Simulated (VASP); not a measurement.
# CaHI (P4/nmm) in VASP: notebook

The runs below take CaHI through single point, with r2SCAN.

Everything below comes from runs of VASP 6.6.1. Logs are shortened: lines on timing, memory, paths and dates and some standing lists are left out, and cuts for length are marked.

### Step 1. The cell of the first run

It takes space group P4/nmm (No. 129, tetragonal). Conventional cell: a = 4.039 Å, b = 4.039 Å, c = 8.870 Å, α = 90.00°, β = 90.00°, γ = 90.00°. Ca (site symmetry 4mm) has 4 H at 2.47 Å and 4 I at 3.21 Å within 3.3 Å. Within 3.3 Å of H (site symmetry -4m2) lie 4 Ca at 2.47 Å and 4 H at 2.86 Å. Within 4.6 Å of I (site symmetry 4mm) lie 6 Ca at 3.21 to 4.57 Å and 4 H at 3.52 Å and 8 I at 4.04 to 4.22 Å.

### Step 2. Single point, r2SCAN

The input, POSCAR:

```
CaHI
1.0
    4.0387550000      0.0000000000      0.0000000000
    0.0000000000      4.0387550000      0.0000000000
    0.0000000000      0.0000000000      8.8701820000
Ca H I
2 2 2
Direct
    0.0000000000      0.5000000000      0.1600000000
    0.5000000000      0.0000000000      0.8400000000
    0.0000000000      0.0000000000      0.0000000000
    0.5000000000      0.5000000000      0.0000000000
    0.0000000000      0.5000000000      0.6750000000
    0.5000000000      0.0000000000      0.3250000000
```

The input, INCAR.step1:

```
SYSTEM = CaHI
PREC = Accurate ; ENCUT = 550
ISMEAR = -1 ; SIGMA = 0.1
LREAL = .False. ; LASPH = .True.
NELM = 120 ; NBANDS = 27
GGA = PE ; ALGO = Normal
EDIFF = 1E-5 ; LWAVE = .True.
LCHARG = .False. ; GGA_COMPAT = .False.
```

The input, INCAR.step2:

```
SYSTEM = CaHI
PREC = Accurate ; ENCUT = 550
EDIFF = 1E-6 ; ISMEAR = -1
SIGMA = 0.1 ; LREAL = .False.
LASPH = .True. ; NELM = 120
ALGO = Normal ; ISIF = 2
LWAVE = .False. ; LCHARG = .True.
METAGGA = R2SCAN ; LMIXTAU = .True.
LELF = .True. ; LVHAR = .True.
NBANDS = 27 ; ISTART = 1
GGA_COMPAT = .False.
```

The input, KPOINTS:

```
Automatic mesh
0
Gamma
  5 5 2
  0 0 0
```

Potentials or basis: VASP PAW PBE potentials, release 64 (Ca_sv, H, I).

On the command line:

```console
$ cat potpaw_PBE.64/Ca_sv/POTCAR potpaw_PBE.64/H/POTCAR potpaw_PBE.64/I/POTCAR > POTCAR
$ cp INCAR.step1 INCAR
$ mpirun -np 1 vasp_std > vasp.out
$ cp INCAR.step2 INCAR
$ mpirun -np 1 vasp_std > vasp.out
```

OUTCAR:

```text
SYSTEM = CaHI
   PREC = Accurate
   ENCUT = 550
   EDIFF = 1E-6
   ISMEAR = -1
   LREAL = .False.
   LASPH = .True.
   NELM = 120
   ISIF = 2
   METAGGA = R2SCAN
   ISTART = 1

 ion  position               nearest neighbor table
   1  0.000  0.500  0.160-   6 3.21   6 3.21   6 3.21   6 3.21
   2  0.500  0.000  0.840-   5 3.21   5 3.21   5 3.21   5 3.21
   3  0.000  0.000  0.000-
   4  0.500  0.500  0.000-
   5  0.000  0.500  0.675-   2 3.21   2 3.21   2 3.21   2 3.21
   6  0.500  0.000  0.325-   1 3.21   1 3.21   1 3.21   1 3.21

  LATTYP: Found a simple tetragonal cell.
 ALAT       =     4.0387550000
 C/A-ratio  =     2.1962664237

  Lattice vectors:

 A1 = (   4.0387550000,   0.0000000000,   0.0000000000)
 A2 = (   0.0000000000,   4.0387550000,   0.0000000000)
 A3 = (   0.0000000000,   0.0000000000,   8.8701820000)

Analysis of symmetry for initial positions (statically):
=====================================================================
 Subroutine PRICEL returns:
 Original cell was already a primitive cell.

 Routine SETGRP: Setting up the symmetry group for a
 simple tetragonal supercell.

 Subroutine GETGRP returns: Found 16 space group operations
 (whereof  8 operations were pure point group operations)
 out of a pool of 16 trial point group operations.

The static configuration has the point symmetry D_2d.
 The point group associated with its full space group is D_4h.

Analysis of symmetry for dynamics (positions and initial velocities):
=====================================================================
 Subroutine PRICEL returns:
 Original cell was already a primitive cell.

 Routine SETGRP: Setting up the symmetry group for a
 simple tetragonal supercell.

 Subroutine GETGRP returns: Found 16 space group operations
 (whereof  8 operations were pure point group operations)
 out of a pool of 16 trial point group operations.

The dynamic configuration has the point symmetry D_2d.
 The point group associated with its full space group is D_4h.

 Subroutine INISYM returns: Found 16 space group operations
 (whereof  8 operations are pure point group operations),
 and found     1 'primitive' translations
[... 84 lines left out ...]
   ISPIN  =      1    spin polarized calculation?
   LNONCOLLINEAR =      F non collinear calculations
   LSORBIT =      F    spin-orbit coupling
   LASPH  =      T    aspherical Exc in radial PAW
   ENCUT  =  550.0 eV  40.42 Ry    6.36 a.u.   7.72  7.72 16.96*2*pi/ulx,y,z
   NELM   =    120;   NELMIN=  2; NELMDL=  0     # of ELM steps
   EDIFF  = 0.1E-05   stopping-criterion for ELM
   LREAL  =      F    real-space projection
   EDIFFG = 0.1E-04   stopping-criterion for IOM
   NSW    =      0    number of steps for IOM
   IBRION =     -1    ionic relax: 0-MD 1-quasi-New 2-CG
   NFREE  =      0    steps in history (QN), initial steepest desc. (CG)
   ISIF   =      2    stress and relaxation
   ISYM   =      2    0-nonsym 1-usesym 2-fastsym
   POTIM  = 0.5000    time-step for ionic-motion
   TEBEG  =    0.0;   TEEND  =   0.0 temperature during run
   PSTRESS=    0.0 pullay stress
   NELECT =      36.0000    total number of electrons
   NUPDOWN=      -1.0000    fix difference up-down
   EMIN   =  10.00;   EMAX   =-10.00  energy-range for DOS
   EFERMI =   0.00;   METHOD = LEGACY
   ISMEAR =    -1;   SIGMA  =   0.10  broadening in eV -4-tet -1-fermi 0-gaus
   EFERMI_NEDOS =   21; number of points for ismear=-14 and -15
   IALGO  =     38    algorithm
   IMIX   =      4    mixing-type and parameters
     AMIX     =   0.40;   BMIX     =  1.00
     AMIX_MAG =   1.60;   BMIX_MAG =  1.00
  volume/ion in A,a.u.               =      24.11       162.73
  Fermi-wavevector in a.u.,A,eV,Ry     =   1.029674  1.945802 14.425290  1.060229
  Thomas-Fermi vector in A             =   2.163734
   LORBIT       =      0    0 simple, 1 ext, 2 COOP (PROOUT), +10 PAW based schemes
   METAGGA = R2SCAN    functional components
   LHFCALC =     F    Hartree Fock is set to
   AEXX    =    0.0000 exact exchange contribution
   IVDW    =     0    specifies the selected vdW correction
   LEPSILON=     F    determine dielectric tensor
   LRPA    =     F    only Hartree local field effects (RPA)
 non-spin polarized calculation
  energy-cutoff  :      550.00
  volume of cell :      144.69
 maximum number of plane-waves:      4256
 NGX is ok and might be reduce to    32
   NGX = 15   NGY = 15   NGZ = 33

 number of electron      36.0000001 magnetization

 Free energy of the ion-electron system (eV)
  ---------------------------------------------------
  ext. energy  EPLUGINS =         0.00000000
  ---------------------------------------------------
  free energy    TOTEN  =       -77.61403738 eV

  energy without entropy =      -77.61403738  energy(sigma->0) =      -77.61403738

 E-fermi :   3.8673     XC(G=0):  -8.9912

 val. band max:        1.9266645971   @ k =   0.0000   0.0000   0.5000
 cond. band min:       5.6936081662   @ k =   0.0000   0.0000   0.5000
 fundamental gap:      3.7669435691
 Fermi energy:         3.8673092144

 k-point     1 :       0.0000    0.0000    0.0000
  band No.  band energies     occupation
      1     -39.2721      2.00000
      2     -39.2658      2.00000
      3     -19.4472      2.00000
      4     -19.3926      2.00000
      5     -19.3620      2.00000
      6     -19.3620      2.00000
[... 349 lines left out ...]
     26       8.6937      0.00000
     27       8.9114      0.00000

------------------------ aborting loop because EDIFF is reached ----------------------------------------

  FORCE on cell =-STRESS in cart. coord.  units (eV):
  Direction    XX          YY          ZZ          XY          YZ          ZX
  --------------------------------------------------------------------------------------
  -------------------------------------------------------------------------------------
  Total       -0.2049570     -0.2049570     -1.0408246      0.0000000      0.0000000      0.0000000
  in kB       -2.2695814     -2.2695814    -11.5255212      0.0000000      0.0000000      0.0000000
  external PRESSURE =      -5.3548946 kB  Pullay stress =       0.0000000 kB

 VOLUME and BASIS-vectors are now :
 -----------------------------------------------------------------------------
  energy-cutoff  :      550.00
  volume of cell :      144.69
      direct lattice vectors                 reciprocal lattice vectors
     4.038755000  0.000000000  0.000000000     0.247601055  0.000000000  0.000000000
     0.000000000  4.038755000  0.000000000     0.000000000  0.247601055  0.000000000
     0.000000000  0.000000000  8.870182000     0.000000000  0.000000000  0.112737258

 POSITION                                       TOTAL-FORCE (eV/Angst)
 -----------------------------------------------------------------------------------
      0.00000      2.01938      1.41923         0.000000     -0.000000     -0.939230
      2.01938      0.00000      7.45095        -0.000000     -0.000000      0.939230
      0.00000      0.00000      0.00000         0.000000     -0.000000      0.000000
      2.01938      2.01938      0.00000         0.000000      0.000000      0.000000
      0.00000      2.01938      5.98737         0.000000     -0.000000     -0.122065
      2.01938      0.00000      2.88281         0.000000     -0.000000      0.122065
 -----------------------------------------------------------------------------------
    total drift:                                0.000000      0.000000     -0.000000

  FREE ENERGIE OF THE ION-ELECTRON SYSTEM (eV)
  ---------------------------------------------------
  free  energy   TOTEN  =       -77.6140373812 eV

  energy  without entropy=      -77.6140373778  energy(sigma->0) =      -77.61403738
```

It took 2.6 min on 1 thread of Intel Xeon Platinum 8259CL at 2.50GHz (Skylake/Cascade Lake), shared host; peak memory 0.31 GiB.

What came out:

- Free energy: -77.6140 eV
- Pressure: -0.5 GPa
- Largest force: 0.939 eV/Å
- Band gap on the k mesh: 3.77 eV

Forces in eV/Å, atoms in the order of the input:
```
Ca   0.000  0.000 -0.939
Ca   0.000  0.000  0.939
H    0.000  0.000  0.000
H    0.000  0.000  0.000
I    0.000  0.000 -0.122
I    0.000  0.000  0.122
```

Caveat: the PAW data sets were made with another functional, which shifts forces and pressure a little; spin-orbit coupling is left out, which moves the levels of the heavy elements.

### Step 3. Single point, r2SCAN

POSCAR is that of step 2.

The input, INCAR.step1:

```
PREC     = Accurate       # precision mode
ENCUT    = 550            # plane-wave cutoff, eV
ISMEAR   = -1             # smearing method
SIGMA    = 0.1            # smearing width, eV
LREAL    = F              # projectors in reciprocal space
LASPH    = T              # aspherical terms in the spheres
NELM     = 120            # most SCF steps
NBANDS   = 27             # bands
GGA      = PE             # functional
ALGO     = Normal         # electronic algorithm
EDIFF    = 1E-5           # SCF threshold, eV
LWAVE    = T              # write WAVECAR
LCHARG   = F              # write CHGCAR
GGA_COMPAT= F
```

The input, INCAR.step2:

```
PREC     = Accurate       # precision mode
ENCUT    = 550            # plane-wave cutoff, eV
EDIFF    = 1E-6           # SCF threshold, eV
ISMEAR   = -1             # smearing method
SIGMA    = 0.1            # smearing width, eV
LREAL    = F              # projectors in reciprocal space
LASPH    = T              # aspherical terms in the spheres
NELM     = 120            # most SCF steps
ALGO     = Normal         # electronic algorithm
ISIF     = 2              # what is computed and relaxed
LWAVE    = F              # write WAVECAR
LCHARG   = T              # write CHGCAR
METAGGA  = R2SCAN         # meta-GGA
LMIXTAU  = T            
LELF     = T              # ELF
LVHAR    = T            
NBANDS   = 27             # bands
ISTART   = 1            
GGA_COMPAT= F
```

The input, KPOINTS:

```
Automatic mesh
0
Gamma
  5 5 2
  0.5 0.5 0.5
```

Potentials or basis: VASP PAW PBE potentials, release 64 (Ca_sv, H, I).

On the command line:

```console
$ cat potpaw_PBE.64/Ca_sv/POTCAR potpaw_PBE.64/H/POTCAR potpaw_PBE.64/I/POTCAR > POTCAR
$ cp INCAR.step1 INCAR
$ mpirun -np 1 vasp_std > vasp.out
$ cp INCAR.step2 INCAR
$ mpirun -np 1 vasp_std > vasp.out
```

It took 1.7 min on 1 thread of Intel Xeon Platinum 8259CL at 2.50GHz (Skylake/Cascade Lake), shared host; peak memory 0.29 GiB.

It converged, with:

```yaml
Free_energy: -77.6212 eV
Pressure: -0.6 GPa
Largest_force: 0.942 eV/Å
Band_gap_on_the_k_mesh: 4.21 eV (least direct gap 4.26 eV)
```

Forces on the atoms (eV/Å):
```
Ca   0.000  0.000 -0.942
Ca   0.000  0.000  0.942
H    0.000  0.000  0.000
H    0.000  0.000  0.000
I    0.000  0.000 -0.124
I    0.000  0.000  0.124
```

Stress tensor (GPa, compression positive):
```
-0.28  0.00  0.00
 0.00 -0.28  0.00
 0.00  0.00 -1.14
```

Levels at points of the mesh, in eV from the valence-band top:
```
           k point  band 15  band 16  band 17  band 18  band 19  band 20  band 21  band 22
(0.10, 0.10, 0.25)    -0.79    -0.75    -0.19     0.00     4.26     4.68     5.22     5.33
```

Caveat: the PAW data sets were made with another functional, which shifts forces and pressure a little; spin-orbit coupling is left out, which moves the levels of the heavy elements. A k mesh can miss the band edges.
